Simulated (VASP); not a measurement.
## How strain moves the gap of NiO

How do the gap and the pressure of NiO answer to a change of volume or shape? All runs use r2SCAN. Left out of this account: 1 further run (self-consistent run: a reference on another mesh). The start is a cell from a database of measured crystal structures.

Method: r2SCAN, spin-polarised from a ferromagnetic start (one magnetic atom a cell); plane waves and PAW (Ni, O), in VASP 6.6.1.

### 1. The structure

Symmetry: Fm-3m, No. 225, cubic system. The conventional cell has a = 4.172 Å, b = 4.172 Å, c = 4.172 Å, α = 90.00°, β = 90.00°, γ = 90.00°. Nearest to Ni lie 6 O at 2.09 Å. O has 6 Ni at 2.09 Å nearest. Farther neighbours and most contacts between anions are not listed.

### 2. Bands, cell as listed

Levels along the symmetry lines show where the bands peak and cross; KPOINTS_OPT computes them in the converged potential. r2SCAN adds the kinetic-energy density, costs more than a GGA and is run with LASPH.

INCAR reads:

```
SYSTEM = NiO
PREC = Accurate
ENCUT = 520
EDIFF = 1E-06
NELM = 100
ISMEAR = -1
SIGMA = 0.05
LREAL = .FALSE.
ALGO = Normal
METAGGA = R2SCAN
LASPH = .TRUE.
NBANDS = 22
ISPIN = 2
MAGMOM = 1 0
LMAXMIX = 4
LORBIT = 11
LWAVE = .FALSE.
LCHARG = .FALSE.
KPAR = 2
```

POSCAR reads:

```
NiO
1.0
    0.0000000000      2.0859016414      2.0859016414
    2.0859016414      0.0000000000      2.0859016414
    2.0859016414      2.0859016414      0.0000000000
Ni O
1 1
Direct
    0.0000000000      0.0000000000      0.0000000000
    0.5000000000      0.5000000000      0.5000000000
```

KPOINTS reads:

```
Automatic mesh
0
Gamma
10 10 10
0 0 0
```

KPOINTS_OPT reads:

```
Line mode
16
Line-mode
Reciprocal
  0.00000000   0.00000000   0.00000000 GAMMA
  0.50000000   0.00000000   0.50000000 X

  0.50000000   0.00000000   0.50000000 X
  0.50000000   0.25000000   0.75000000 W

  0.50000000   0.25000000   0.75000000 W
  0.37500000   0.37500000   0.75000000 K

  0.37500000   0.37500000   0.75000000 K
  0.00000000   0.00000000   0.00000000 GAMMA

  0.00000000   0.00000000   0.00000000 GAMMA
  0.50000000   0.50000000   0.50000000 L

  0.50000000   0.50000000   0.50000000 L
  0.62500000   0.25000000   0.62500000 U

  0.62500000   0.25000000   0.62500000 U
  0.50000000   0.25000000   0.75000000 W

  0.50000000   0.25000000   0.75000000 W
  0.50000000   0.50000000   0.50000000 L

  0.50000000   0.50000000   0.50000000 L
  0.37500000   0.37500000   0.75000000 K

  0.62500000   0.25000000   0.62500000 U
  0.50000000   0.00000000   0.50000000 X
```

PAW data sets: Ni and O (PBE family, release 64).

On the command line:

```console
$ mpirun -np 2 vasp_std
```

The program printed:

```text
[banner, memory and clock lines left out]
running    2 mpi-ranks, on    1 nodes
 distrk:  each k-point on    1 cores,    2 groups
 distr:  one band on    1 cores,    1 groups

 POSCAR found type information on POSCAR NiO
 POSCAR found :  2 types and       2 ions
|                                                                             |
|               ----> ADVICE to this user running VASP <----                  |
|                                                                             |
|     You enforced a specific xc type in the INCAR file but a different       |
|     [... a line on the potential file left out ...]
|     I HOPE YOU KNOW WHAT YOU ARE DOING!                                     |
|                                                                             |

 LDA part: xc-table for (None), standard interpolation
 POSCAR, INCAR and KPOINTS ok, starting setup
 FFT: planning ... GRIDC
 FFT: planning ... GRID_SOFT
 FFT: planning ... GRID
 WAVECAR not read
 entering main loop
       N       E                     dE             d eps       ncg     rms          rms(c)
DAV:   1     0.774121191231E+02    0.77412E+02   -0.67557E+03  4536   0.919E+02
DAV:   2    -0.193218489834E+02   -0.96734E+02   -0.84900E+02  4432   0.227E+02
DAV:   3    -0.248652542837E+02   -0.55434E+01   -0.52595E+01  4870   0.519E+01
DAV:   4    -0.249125562858E+02   -0.47302E-01   -0.47249E-01  4740   0.474E+00
DAV:   5    -0.249132462031E+02   -0.68992E-03   -0.68988E-03  5200   0.537E-01    0.151E+01
DAV:   6    -0.205946918448E+02    0.43186E+01   -0.11394E+01  5402   0.576E+01    0.175E+01
DAV:   7    -0.198392370046E+02    0.75545E+00   -0.26642E+00  5140   0.363E+01    0.887E+00
DAV:   8    -0.200554169259E+02   -0.21618E+00   -0.43313E-01  5448   0.103E+01    0.501E+00
DAV:   9    -0.200890549083E+02   -0.33638E-01   -0.12725E-01  6194   0.629E+00    0.186E+00
DAV:  10    -0.201091018273E+02   -0.20047E-01   -0.36374E-02  5474   0.299E+00    0.705E-01
DAV:  11    -0.201086236367E+02    0.47819E-03   -0.73504E-03  5104   0.897E-01    0.216E-01
DAV:  12    -0.201086830305E+02   -0.59394E-04   -0.53383E-04  5470   0.264E-01    0.502E-02
DAV:  13    -0.201086912841E+02   -0.82536E-05   -0.38588E-05  5418   0.812E-02    0.206E-02
DAV:  14    -0.201086936726E+02   -0.23885E-05   -0.11629E-05  5376   0.607E-02    0.112E-02
DAV:  15    -0.201087013492E+02   -0.76765E-05   -0.17432E-06  4870   0.182E-02    0.524E-03
DAV:  16    -0.201086988107E+02    0.25385E-05   -0.47124E-07  2940   0.960E-03    0.349E-03
DAV:  17    -0.201086997604E+02   -0.94968E-06   -0.16206E-07  2602   0.113E-02
   1 F= -.20108700E+02 E0= -.20108696E+02  d E =-.713907E-05  mag=     2.0000
 Start KPOINTS_OPT (optional k-point list driver)
k-point batch [1-47\160]
       N       E                     dE             ncg
DAV:   1     0.660646630214E+04   -0.24576E+05     4478
DAV:   2     0.200492216418E+04   -0.46015E+04     4252
DAV:   3     0.174497947060E+04   -0.25994E+03     5082
DAV:   4     0.174288870804E+04   -0.20908E+01     4944
DAV:   5     0.174286579654E+04   -0.22912E-01     5208
DAV:   6     0.174286518916E+04   -0.60738E-03     5274
DAV:   7     0.174286516941E+04   -0.19747E-04     4810
DAV:   8     0.174286516879E+04   -0.61764E-06     3712
[...]
k-point batch [142-160\160]
       N       E                     dE             ncg
DAV:   1     0.232456286729E+05   -0.12615E+05     1804
DAV:   2     0.213856385409E+05   -0.18600E+04     1698
DAV:   3     0.212803519659E+05   -0.10529E+03     2138
DAV:   4     0.212795108555E+05   -0.84111E+00     2048
DAV:   5     0.212795032786E+05   -0.75769E-02     2206
DAV:   6     0.212795030517E+05   -0.22692E-03     2136
DAV:   7     0.212795030431E+05   -0.86476E-05     2078
DAV:   8     0.212795030428E+05   -0.28162E-06     1606
```

Run time: 72 s. Hardware: 2 MPI ranks of Intel Xeon 6975P-C (Granite Rapids), shared host; peak memory 0.36 GiB; 2.1 min of CPU time.

Lines that name or quote the potential files are left out of all logs, and their timing lines are given in words.

From OUTCAR (step 2):

```text
ion  position               nearest neighbor table
   1  0.000  0.000  0.000-   2 2.09   2 2.09   2 2.09   2 2.09   2 2.09   2 2.09
   2  0.500  0.500  0.500-   1 2.09   1 2.09   1 2.09   1 2.09   1 2.09   1 2.09

  LATTYP: Found a face centered cubic cell.
 ALAT       =     4.1718032828

 Subroutine GETGRP returns: Found 48 space group operations
 (whereof 48 operations were pure point group operations)

The static configuration has the point symmetry O_h .

 Found     47 irreducible k-points:

   k-points           NKPTS =     47   k-points in BZ     NKDIM =     47   number of bands    NBANDS=     22

   dimension x,y,z NGX =    24 NGY =   24 NGZ =   24
   dimension x,y,z NGXF=    48 NGYF=   48 NGZF=   48

   ENCUT  =  520.0 eV  38.22 Ry    6.18 a.u.   5.48  5.48  5.48*2*pi/ulx,y,z

   NELECT =      16.0000    total number of electrons

 k-points in reciprocal lattice and weights: Automatic mesh
   0.00000000  0.00000000  0.00000000       0.001
   0.10000000  0.00000000  0.00000000       0.008
   0.20000000  0.00000000  0.00000000       0.008
   0.30000000  0.00000000  0.00000000       0.008
   0.40000000  0.00000000  0.00000000       0.008
   0.50000000  0.00000000  0.00000000       0.004
   0.10000000  0.10000000  0.00000000       0.006
   0.20000000  0.10000000  0.00000000       0.024
   0.30000000  0.10000000  0.00000000       0.024
[...]
-0.30000000  0.40000000  0.20000000       0.024
  -0.30000000  0.50000000  0.20000000       0.012

 average (electrostatic) potential at core
       1 -89.4085       2 -71.2869

 E-fermi :   7.9628

 spin component 1
 k-point     1 :       0.0000    0.0000    0.0000
  band No.  band energies     occupation
    ...
      5       4.4630      1.00000
      6       4.4630      1.00000
      7       4.7567      1.00000
      8       4.7567      1.00000
      9       4.7567      1.00000
     10       9.7847      0.00000
     11      26.4053      0.00000
     12      27.2746      0.00000
     13      27.2746      0.00000
     14      27.2747      0.00000
    ...

 k-point     2 :       0.1000    0.0000    0.0000
  band No.  band energies     occupation
    ...
      5       4.4444      1.00000
      6       4.4445      1.00000
      7       4.9554      1.00000
      8       5.3475      1.00000
      9       5.3476      1.00000
     10      10.4838      0.00000
     11      24.1573      0.00000
     12      26.9376      0.00000
     13      26.9377      0.00000
     14      28.4805      0.00000
    ...

 k-point     3 :       0.2000    0.0000    0.0000
  band No.  band energies     occupation
    ...
      5       4.5966      1.00000
      6       4.5967      1.00000
      7       5.1493      1.00000
      8       6.1834      1.00000
      9       6.1834      1.00000
     10      11.8902      0.00000
     11      21.6425      0.00000
     12      25.6029      0.00000
     13      25.6032      0.00000
     14      28.8621      0.00000
    ...

 k-point     4 :       0.3000    0.0000    0.0000
  band No.  band energies     occupation
    ...
      5       4.8104      1.00000
      6       4.8105      1.00000
      7       5.3943      1.00000
      8       6.9100      1.00000
      9       6.9101      1.00000
     10      13.1706      0.00000
     11      19.7272      0.00000
     12      24.0186      0.00000
     13      24.0189      0.00000
     14      29.1316      0.00000
    ...

 k-point     5 :       0.4000    0.0000    0.0000
  band No.  band energies     occupation
    ...
      5       4.9917      1.00000
      6       4.9918      1.00000
      7       5.6369      1.00000
      8       7.4049      0.99999
      9       7.4050      0.99999
     10      13.8242      0.00000
     11      18.7564      0.00000
     12      22.8913      0.00000
     13      22.8917      0.00000
     14      29.5413      0.00000
    ...

 k-point     6 :       0.5000    0.0000    0.0000
  band No.  band energies     occupation
    ...
      5       5.0626      1.00000
      6       5.0627      1.00000
      7       5.7443      1.00000
      8       7.5817      0.99951
      9       7.5818      0.99951
     10      13.9351      0.00000
     11      18.5511      0.00000
     12      22.4881      0.00000
     13      22.4884      0.00000
     14      29.8056      0.00000
    ...

  Total        0.3116781      0.3116781      0.3116781      0.0000000      0.0000000      0.0000000
  in kB       27.5109363     27.5109363     27.5109363      0.0000000      0.0000000      0.0000000
  external PRESSURE =      27.5109363 kB  Pullay stress =       0.0000000 kB

  energy-cutoff  :      520.00
  volume of cell :       18.15
      direct lattice vectors                 reciprocal lattice vectors
     0.000000000  2.085901641  2.085901641    -0.239704495  0.239704495  0.239704495
     2.085901641  0.000000000  2.085901641     0.239704495 -0.239704495  0.239704495
     2.085901641  2.085901641  0.000000000     0.239704495  0.239704495 -0.239704495

 POSITION                                       TOTAL-FORCE (eV/Angst)
 -----------------------------------------------------------------------------------
      0.00000      0.00000      0.00000         0.000000      0.000000      0.000000
      2.08590      2.08590      2.08590        -0.000000     -0.000000     -0.000000
 -----------------------------------------------------------------------------------
    total drift:                                0.000000     -0.000000     -0.000000

  FREE ENERGIE OF THE ION-ELECTRON SYSTEM (eV)
  ---------------------------------------------------
  free  energy   TOTEN  =       -20.1086997604 eV

  energy  without entropy=      -20.1086926213  energy(sigma->0) =      -20.10869619

 total charge
# of ion       s       p       d       tot
------------------------------------------
    1        0.338   0.422   8.175   8.935
    2        1.555   3.498   0.000   5.053
--------------------------------------------------
tot          1.893   3.920   8.175  13.988

 magnetization (x)
# of ion       s       p       d       tot
------------------------------------------
    1        0.011   0.012   1.669   1.692
    2        0.028   0.248   0.000   0.277
--------------------------------------------------
tot          0.040   0.260   1.669   1.969

[... 6 further parts left out ...]
```

The cell holds one magnetic atom, so no antiferromagnetic order fits into it. Experiment finds antiferromagnetic order in this phase (below 523 K, arxiv:1210.6675), so this ferromagnetic run describes another state. Direct gaps are counted within one spin. The valence top and the conduction bottom belong to opposite spins. The PAW data sets were made with PBE, which is usual practice but a small mismatch for other functionals. At this level the cell is under a pressure of 2.8 GPa, so at these settings it is away from equilibrium.

This step gave:

* SCF cycles: 17
* electrons: 16
* bands: 22
* irreducible k-points: 47
* symmetry operations: 48
* free energy (TOTEN): -20.11 eV
* Fermi energy: 7.963 eV
* pressure: 2.751 GPa
* moment of the cell, from the last line of the log: 2 μB
* metallic: no
* least gap on mesh and path: 0.6995 eV
* least direct gap on mesh and path: 1.907 eV
* valence top at k: 0.5, 0, 0
* conduction bottom at k: 0, 0, 0

Spin moment in the PAW sphere by atom:

| atom | spin moment in the PAW sphere (μB) |
| --- | --- |
| Ni1 | 1.69 |
| O2 | 0.28 |

Spin up. Electronic bands along the path, in eV, zero at the valence-band top; v1 is the highest filled band, c1 the lowest empty one:

| point | v4 | v3 | v2 | v1 | c1 |
| --- | --- | --- | --- | --- | --- |
| Γ | -3.12 | -2.83 | -2.83 | -2.83 | 2.20 |
| 0.53 of the way | -3.55 | -2.15 | -1.88 | -1.88 | 6.37 |
| X | -3.70 | -3.12 | -2.19 | -2.19 | 6.83 |
| 0.53 of the way | -2.88 | -2.21 | -2.19 | -2.16 | 7.94 |
| W | -2.30 | -2.30 | -2.19 | -1.76 | 9.27 |
| 0.47 of the way | -2.40 | -2.28 | -2.08 | -1.70 | 8.95 |
| K | -2.38 | -2.30 | -2.01 | -1.61 | 8.54 |
| 0.53 of the way | -2.83 | -2.06 | -1.86 | -0.46 | 5.84 |
| Γ | -3.12 | -2.83 | -2.83 | -2.83 | 2.20 |
| 0.47 of the way | -2.92 | -2.36 | -1.14 | -1.14 | 4.78 |
| L | -2.52 | -1.84 | 0.00 | 0.00 | 6.35 |
| 0.53 of the way | -2.45 | -1.96 | -1.27 | -0.58 | 8.32 |
| U | -2.38 | -2.30 | -2.01 | -1.61 | 8.54 |
| 0.53 of the way | -2.40 | -2.28 | -2.08 | -1.70 | 8.95 |
| W | -2.30 | -2.30 | -2.19 | -1.76 | 9.27 |
| 0.53 of the way | -2.47 | -1.96 | -1.27 | -0.63 | 8.41 |
| L | -2.52 | -1.84 | 0.00 | 0.00 | 6.35 |
| 0.47 of the way | -2.47 | -1.93 | -1.06 | -0.45 | 7.95 |
| K | -2.38 | -2.30 | -2.01 | -1.61 | 8.54 |
| jump to U | -2.38 | -2.30 | -2.01 | -1.61 | 8.54 |
| 0.47 of the way | -2.79 | -2.68 | -2.22 | -2.13 | 7.39 |
| X | -3.70 | -3.12 | -2.19 | -2.19 | 6.83 |

Of the projections kept (Ni, O), the largest for each band there; the rest of the weight can lie on other orbitals:

| point | v4 | v3 | v2 | v1 | c1 |
| --- | --- | --- | --- | --- | --- |
| Γ | Ni 1.00 | O 0.95 | O 0.95 | O 0.95 | Ni 0.64 |
| X | Ni 1.00 | Ni 0.95 | Ni 1.00 | Ni 1.00 | Ni 0.95 |
| W | Ni 0.88 | Ni 0.88 | Ni 1.00 | Ni 0.73 | Ni 0.76 |
| K | Ni 0.82 | Ni 1.00 | Ni 0.93 | Ni 0.61 | Ni 0.87 |
| Γ | Ni 1.00 | O 0.95 | O 0.95 | O 0.95 | Ni 0.64 |
| L | Ni 1.00 | Ni 0.90 | Ni 0.51 | Ni 0.51 | Ni 0.77 |

The electronic bands as a text plot (rows in eV, shown from -8.0 to 8.2 only):

```
    7.9 |                   +               +                 +
    7.2 |      ++ ++                       +          +   +    ++
    6.5 |    ++  +           +          +++            +++
    5.8 |                              +
    5.2 |   +                 +       +
    4.5 |                      +     +
    3.8 |  +
    3.1 | +                     +   +
    2.5 |+                       +++
    1.8 |
    1.1 |
    0.4 |
   -0.2 |                  ***         ******         *****
   -0.9 |                **   **      *     **      ***   ***
   -1.6 |    **      **** ****  *    *   *** *****************
   -2.3 | ****************** ****  ******************************
   -2.9 |***    ************************    ***********   **** **
   -3.6 | **********          ***  *                          ***
   -4.3 |**********           ** ****                           *
   -5.0 | *       **         *  *   **                         *
   -5.6 |  *        ** *** ** **     ***      ****          ***
   -6.3 |   *       ***********       * ***********************
   -7.0 |    *******     **  *         *     **     *       *  **
   -7.7 |                  **           *   *        **   **
         Γ       X    W  K        Γ      L     U  W     L   K|U X
```

Spin down. Electronic bands along the path, in eV, zero at the valence-band top; v1 is the highest filled band, c1 the lowest empty one:

| point | v4 | v3 | v2 | v1 | c1 | c2 | c3 |
| --- | --- | --- | --- | --- | --- | --- | --- |
| Γ | -2.23 | -2.14 | -2.14 | -2.14 | 0.70 | 0.70 | 2.76 |
| 0.53 of the way | -3.51 | -2.73 | -0.97 | -0.97 | 0.96 | 1.84 | 7.34 |
| X | -3.57 | -3.12 | -1.22 | -1.22 | 1.17 | 1.74 | 7.47 |
| 0.53 of the way | -4.34 | -2.05 | -1.22 | -1.21 | 1.53 | 2.01 | 8.62 |
| W | -4.84 | -1.40 | -1.39 | -1.22 | 1.60 | 2.28 | 10.09 |
| 0.47 of the way | -4.46 | -1.65 | -1.33 | -1.13 | 1.69 | 2.29 | 9.69 |
| K | -4.04 | -1.89 | -1.34 | -1.06 | 1.83 | 2.30 | 9.18 |
| 0.53 of the way | -3.78 | -1.92 | -1.29 | -0.98 | 1.27 | 3.01 | 6.54 |
| Γ | -2.23 | -2.14 | -2.14 | -2.14 | 0.70 | 0.70 | 2.76 |
| 0.47 of the way | -3.55 | -1.68 | -1.68 | -1.48 | 2.15 | 2.15 | 5.39 |
| L | -4.46 | -1.28 | -1.28 | -0.89 | 3.50 | 3.50 | 6.65 |
| 0.53 of the way | -4.30 | -1.43 | -1.35 | -0.97 | 2.40 | 3.07 | 8.77 |
| U | -4.04 | -1.89 | -1.34 | -1.06 | 1.84 | 2.30 | 9.18 |
| 0.53 of the way | -4.46 | -1.65 | -1.33 | -1.13 | 1.69 | 2.29 | 9.69 |
| W | -4.84 | -1.40 | -1.39 | -1.22 | 1.60 | 2.28 | 10.09 |
| 0.53 of the way | -4.36 | -1.40 | -1.35 | -0.99 | 2.39 | 3.03 | 8.87 |
| L | -4.46 | -1.28 | -1.28 | -0.89 | 3.50 | 3.50 | 6.65 |
| 0.47 of the way | -4.34 | -1.38 | -1.34 | -0.96 | 2.56 | 3.16 | 8.40 |
| K | -4.04 | -1.89 | -1.34 | -1.06 | 1.83 | 2.30 | 9.18 |
| jump to U | -4.04 | -1.89 | -1.34 | -1.06 | 1.84 | 2.30 | 9.18 |
| 0.47 of the way | -3.75 | -2.46 | -1.25 | -1.17 | 1.55 | 1.80 | 8.03 |
| X | -3.57 | -3.12 | -1.22 | -1.22 | 1.17 | 1.74 | 7.47 |

Of the projections kept (Ni, O), the largest for each band there; the rest of the weight can lie on other orbitals:

| point | v4 | v3 | v2 | v1 | c1 | c2 | c3 |
| --- | --- | --- | --- | --- | --- | --- | --- |
| Γ | Ni 1.00 | O 0.95 | O 0.95 | O 0.95 | Ni 1.00 | Ni 1.00 | Ni 0.61 |
| X | O 0.85 | Ni 1.00 | Ni 1.00 | Ni 1.00 | Ni 1.00 | Ni 0.95 | Ni 0.95 |
| W | O 0.65 | Ni 0.88 | Ni 0.88 | Ni 1.00 | Ni 0.96 | Ni 0.92 | Ni 0.73 |
| K | O 0.70 | Ni 0.88 | Ni 1.00 | Ni 0.94 | Ni 0.95 | Ni 0.88 | Ni 0.87 |
| Γ | Ni 1.00 | O 0.95 | O 0.95 | O 0.95 | Ni 1.00 | Ni 1.00 | Ni 0.61 |
| L | O 0.55 | Ni 0.95 | Ni 0.95 | Ni 0.90 | Ni 0.74 | Ni 0.74 | Ni 0.76 |

The electronic bands as a text plot (rows in eV, shown from -7.8 to 2.8 only):

```
    2.5 |                +    +   +   +     + +    +++     +++
    2.1 |     ++    +++++      +             + ++++ +       + +
    1.7 |   ++  +++++++++++++        +        ++++++         ++++
    1.2 | ++   ++++          ++++   +                           +
    0.8 |++++++                 ++++
    0.3 |
   -0.1 |
   -0.5 |
   -1.0 |   *****      ********         ********** *************
   -1.4 | **     *********** ****    ****************************
   -1.8 |*          *  ***  ****** ***        ***            *
   -2.3 |***       *            ****                          *
   -2.7 | * ***   *             *  **                          *
   -3.2 | ***  ***             **    *                          *
   -3.6 |    ******           ***   * *                        **
   -4.0 |  *      **    *******        *     ***            ***
   -4.5 |          **  *     *          *****   ** *********   *
   -4.9 |   *       ***     *  *     *      *     *  **    *
   -5.4 |            ***   *  *              *   * **       * *
   -5.8 |    *       ******           *       *****          *
   -6.2 |     *******    **  *                **   *         ****
   -6.7 |                  **          *     *      *       *
   -7.1 |                                   *        *     *
   -7.6 |                               ****          *****
         Γ       X    W  K        Γ      L     U  W     L   K|U X
```

The gap is 0.70 eV, between states of opposite spin.

(Continued in part 2 of 7.)

[Lines on the potential files, build, host, timing and source positions are cut from VASP's logs without a mark.]

[Logs are printed without paths, hosts, clocks, repeated set-up lines and the standing remarks that a program may print on its own settings, such as how far it seeks lower states.]

[Hosts, paths, dates, database ids (printed as entryN), source tags and the programs' standing remarks are cut or masked in the printed files.]

[A measured line is paired with the nearest computed mode of its activity, which favours agreement.]

[In band tables of VASP the shares of atoms and orbitals are scaled to a sum of 1 inside the atoms' spheres.]
